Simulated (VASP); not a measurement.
# Ti3Sn (Pm-3m) in VASP: single point with PBEsol

Aim: the single point of Ti3Sn with PBEsol.

All numbers are computed with VASP 6.6.1; they aren't measurements. Logs are shortened: lines on timing, memory, paths and dates and some standing lists are left out, and cuts for length are marked.

## 1. The cell of the first run

Symmetry: Pm-3m, No. 221, cubic system. Conventional cell: a = 4.157 Å, b = 4.157 Å, c = 4.157 Å, α = 90.00°, β = 90.00°, γ = 90.00°. Ti (site symmetry 4/mmm) has 8 Ti at 2.94 Å and 4 Sn at 2.94 Å within 3.9 Å. Sn (site symmetry m-3m) has 12 Ti at 2.94 Å within 3.9 Å.

## 2. Single point, PBEsol

INCAR reads:

```
PREC = Accurate ; ENCUT = 500
EDIFF = 1E-6 ; ISMEAR = 0
SIGMA = 0.05 ; LREAL = False
LASPH = True ; NELM = 120
ALGO = Normal ; ISIF = 2
LWAVE = False ; LCHARG = True
GGA = PS ; LELF = True
LVHAR = True ; NBANDS = 33
GGA_COMPAT = False
```

KPOINTS reads:

```
Automatic mesh
0
Gamma
  6 6 6
```

POSCAR reads:

```
Ti3Sn
1.0
    4.1569290000      0.0000000000      0.0000000000
    0.0000000000      4.1569290000      0.0000000000
    0.0000000000      0.0000000000      4.1569290000
Ti Sn
3 1
Direct
    0.5000000000      0.5000000000      0.0000000000
    0.5000000000      0.0000000000      0.5000000000
    0.0000000000      0.5000000000      0.5000000000
    0.0000000000      0.0000000000      0.0000000000
```

Potentials or basis: VASP PAW PBE potentials, release 64 (Ti_sv, Sn_d).

On the command line:

```bash
$ cat potpaw_PBE.64/Ti_sv/POTCAR potpaw_PBE.64/Sn_d/POTCAR > POTCAR
$ mpirun -np 1 vasp_std > vasp.out
```

OUTCAR:

```text
PREC = Accurate
   ENCUT = 500
   EDIFF = 1E-6
   ISMEAR = 0
   LREAL = False
   LASPH = True
   NELM = 120
   ISIF = 2
   GGA = PS

 ion  position               nearest neighbor table
   1  0.500  0.500  0.000-   4 2.94   4 2.94   4 2.94   4 2.94
   2  0.500  0.000  0.500-   4 2.94   4 2.94   4 2.94   4 2.94
   3  0.000  0.500  0.500-   4 2.94   4 2.94   4 2.94   4 2.94
   4  0.000  0.000  0.000-   1 2.94   2 2.94   3 2.94   2 2.94   3 2.94   1 2.94   3 2.94   3 2.94
                             1 2.94   2 2.94   2 2.94   1 2.94

  LATTYP: Found a simple cubic cell.
 ALAT       =     4.1569290000

  Lattice vectors:

 A1 = (   4.1569290000,   0.0000000000,   0.0000000000)
 A2 = (   0.0000000000,   4.1569290000,   0.0000000000)
 A3 = (   0.0000000000,   0.0000000000,   4.1569290000)

Analysis of symmetry for initial positions (statically):
=====================================================================
 Subroutine PRICEL returns:
 Original cell was already a primitive cell.

 Routine SETGRP: Setting up the symmetry group for a
 simple cubic supercell.

 Subroutine GETGRP returns: Found 48 space group operations
 (whereof 48 operations were pure point group operations)
 out of a pool of 48 trial point group operations.

The static configuration has the point symmetry O_h .

Analysis of symmetry for dynamics (positions and initial velocities):
=====================================================================
 Subroutine PRICEL returns:
 Original cell was already a primitive cell.

 Routine SETGRP: Setting up the symmetry group for a
 simple cubic supercell.

 Subroutine GETGRP returns: Found 48 space group operations
 (whereof 48 operations were pure point group operations)
 out of a pool of 48 trial point group operations.

The dynamic configuration has the point symmetry O_h .

 Subroutine INISYM returns: Found 48 space group operations
 (whereof 48 operations are pure point group operations),
 and found     1 'primitive' translations

----------------------------------------------------------------------------------------

                                     Primitive cell

  volume of cell :      71.8320

  direct lattice vectors                    reciprocal lattice vectors
[... 81 lines left out ...]
   LNONCOLLINEAR =      F non collinear calculations
   LSORBIT =      F    spin-orbit coupling
   LASPH  =      T    aspherical Exc in radial PAW
   ENCUT  =  500.0 eV  36.75 Ry    6.06 a.u.   7.58  7.58  7.58*2*pi/ulx,y,z
   NELM   =    120;   NELMIN=  2; NELMDL= -5     # of ELM steps
   EDIFF  = 0.1E-05   stopping-criterion for ELM
   LREAL  =      F    real-space projection
   EDIFFG = 0.1E-04   stopping-criterion for IOM
   NSW    =      0    number of steps for IOM
   IBRION =     -1    ionic relax: 0-MD 1-quasi-New 2-CG
   NFREE  =      0    steps in history (QN), initial steepest desc. (CG)
   ISIF   =      2    stress and relaxation
   ISYM   =      2    0-nonsym 1-usesym 2-fastsym
   POTIM  = 0.5000    time-step for ionic-motion
   TEBEG  =    0.0;   TEEND  =   0.0 temperature during run
   PSTRESS=    0.0 pullay stress
   NELECT =      50.0000    total number of electrons
   NUPDOWN=      -1.0000    fix difference up-down
   EMIN   =  10.00;   EMAX   =-10.00  energy-range for DOS
   EFERMI =   0.00;   METHOD = LEGACY
   ISMEAR =     0;   SIGMA  =   0.05  broadening in eV -4-tet -1-fermi 0-gaus
   EFERMI_NEDOS =   21; number of points for ismear=-14 and -15
   IALGO  =     38    algorithm
   IMIX   =      4    mixing-type and parameters
     AMIX     =   0.40;   BMIX     =  1.00
     AMIX_MAG =   1.60;   BMIX_MAG =  1.00
  volume/ion in A,a.u.               =      17.96       121.19
  Fermi-wavevector in a.u.,A,eV,Ry     =   1.450860  2.741728 28.640199  2.104995
  Thomas-Fermi vector in A             =   2.568424
   LORBIT       =      0    0 simple, 1 ext, 2 COOP (PROOUT), +10 PAW based schemes
   GGA     = PS    functional components
   LHFCALC =     F    Hartree Fock is set to
   AEXX    =    0.0000 exact exchange contribution
   IVDW    =     0    specifies the selected vdW correction
   LEPSILON=     F    determine dielectric tensor
   LRPA    =     F    only Hartree local field effects (RPA)
 non-spin polarized calculation
 Gauss-broadening in eV      SIGMA  =   0.05
  energy-cutoff  :      500.00
  volume of cell :       71.83
 maximum number of plane-waves:      1856
   NGX = 15   NGY = 15   NGZ = 15

 number of electron      50.0000003 magnetization

 Free energy of the ion-electron system (eV)
  ---------------------------------------------------
  ext. energy  EPLUGINS =         0.00000000
  ---------------------------------------------------
  free energy    TOTEN  =       -30.49440129 eV

  energy without entropy =      -30.48643091  energy(sigma->0) =      -30.49041610

 E-fermi :   9.2195     XC(G=0): -11.7568

 val. band max:        9.2192163588   @ k =   0.1667   0.1667   0.0000
 cond. band min:       9.3523163332   @ k =   0.3333   0.3333   0.1667
 fundamental gap:      0.1330999745
 Fermi energy:         9.2195310929

 k-point     1 :       0.0000    0.0000    0.0000
  band No.  band energies     occupation
      1     -47.3315      2.00000
      2     -47.2224      2.00000
      3     -47.2224      2.00000
      4     -23.8532      2.00000
      5     -23.8532      2.00000
      6     -23.8532      2.00000
[... 709 lines left out ...]
     32      11.1624      0.00000
     33      11.1624      0.00000

------------------------ aborting loop because EDIFF is reached ----------------------------------------

  FORCE on cell =-STRESS in cart. coord.  units (eV):
  Direction    XX          YY          ZZ          XY          YZ          ZX
  --------------------------------------------------------------------------------------
  -------------------------------------------------------------------------------------
  Total       -1.7207471     -1.7207471     -1.7207471     -0.0000000     -0.0000000      0.0000000
  in kB      -38.3804267    -38.3804267    -38.3804267     -0.0000000     -0.0000000      0.0000000
  external PRESSURE =     -38.3804267 kB  Pullay stress =       0.0000000 kB

 VOLUME and BASIS-vectors are now :
 -----------------------------------------------------------------------------
  energy-cutoff  :      500.00
  volume of cell :       71.83
      direct lattice vectors                 reciprocal lattice vectors
     4.156929000  0.000000000  0.000000000     0.240562203  0.000000000  0.000000000
     0.000000000  4.156929000  0.000000000     0.000000000  0.240562203  0.000000000
     0.000000000  0.000000000  4.156929000     0.000000000  0.000000000  0.240562203

 POSITION                                       TOTAL-FORCE (eV/Angst)
 -----------------------------------------------------------------------------------
      2.07846      2.07846      0.00000         0.000000      0.000000      0.000000
      2.07846      0.00000      2.07846         0.000000      0.000000      0.000000
      0.00000      2.07846      2.07846         0.000000      0.000000      0.000000
      0.00000      0.00000      0.00000         0.000000      0.000000      0.000000
 -----------------------------------------------------------------------------------
    total drift:                                0.000000      0.000000     -0.000000

  FREE ENERGIE OF THE ION-ELECTRON SYSTEM (eV)
  ---------------------------------------------------
  free  energy   TOTEN  =       -30.4944012925 eV

  energy  without entropy=      -30.4864309052  energy(sigma->0) =      -30.49041610
```

stdout:

```text
POSCAR found type information on POSCAR TiSn
 POSCAR found :  2 types and       4 ions
 scaLAPACK will be used
 -----------------------------------------------------------------------------
|                                                                             |
|                                                                             |
|     You enforced a specific xc type in the INCAR file but a different       |
|     I HOPE YOU KNOW WHAT YOU ARE DOING!                                     |
|                                                                             |
 -----------------------------------------------------------------------------

 LDA part: xc-table for (Slater+PW92), standard interpolation
 POSCAR, INCAR and KPOINTS ok, starting setup
 FFT: planning ... GRIDC
 FFT: planning ... GRID_SOFT
 FFT: planning ... GRID
 WAVECAR not read
 entering main loop
```

Wall time 43 s (1 thread of Intel Xeon (Emerald Rapids), shared host); peak memory 0.19 GiB.

Results:

```yaml
Free_energy: -30.4944 eV
Pressure: -3.8 GPa
Band_gap_on_the_k_mesh: zero (bands 25 and 26 overlap by 0.88 eV)
```

Caveat: the cell stands under tension; the PAW data sets were made with another functional, which shifts forces and pressure a little; spin-orbit coupling is left out, which moves the levels of the heavy elements.

The gap in the log of VASP goes by the Fermi energy; the results here count the filled bands.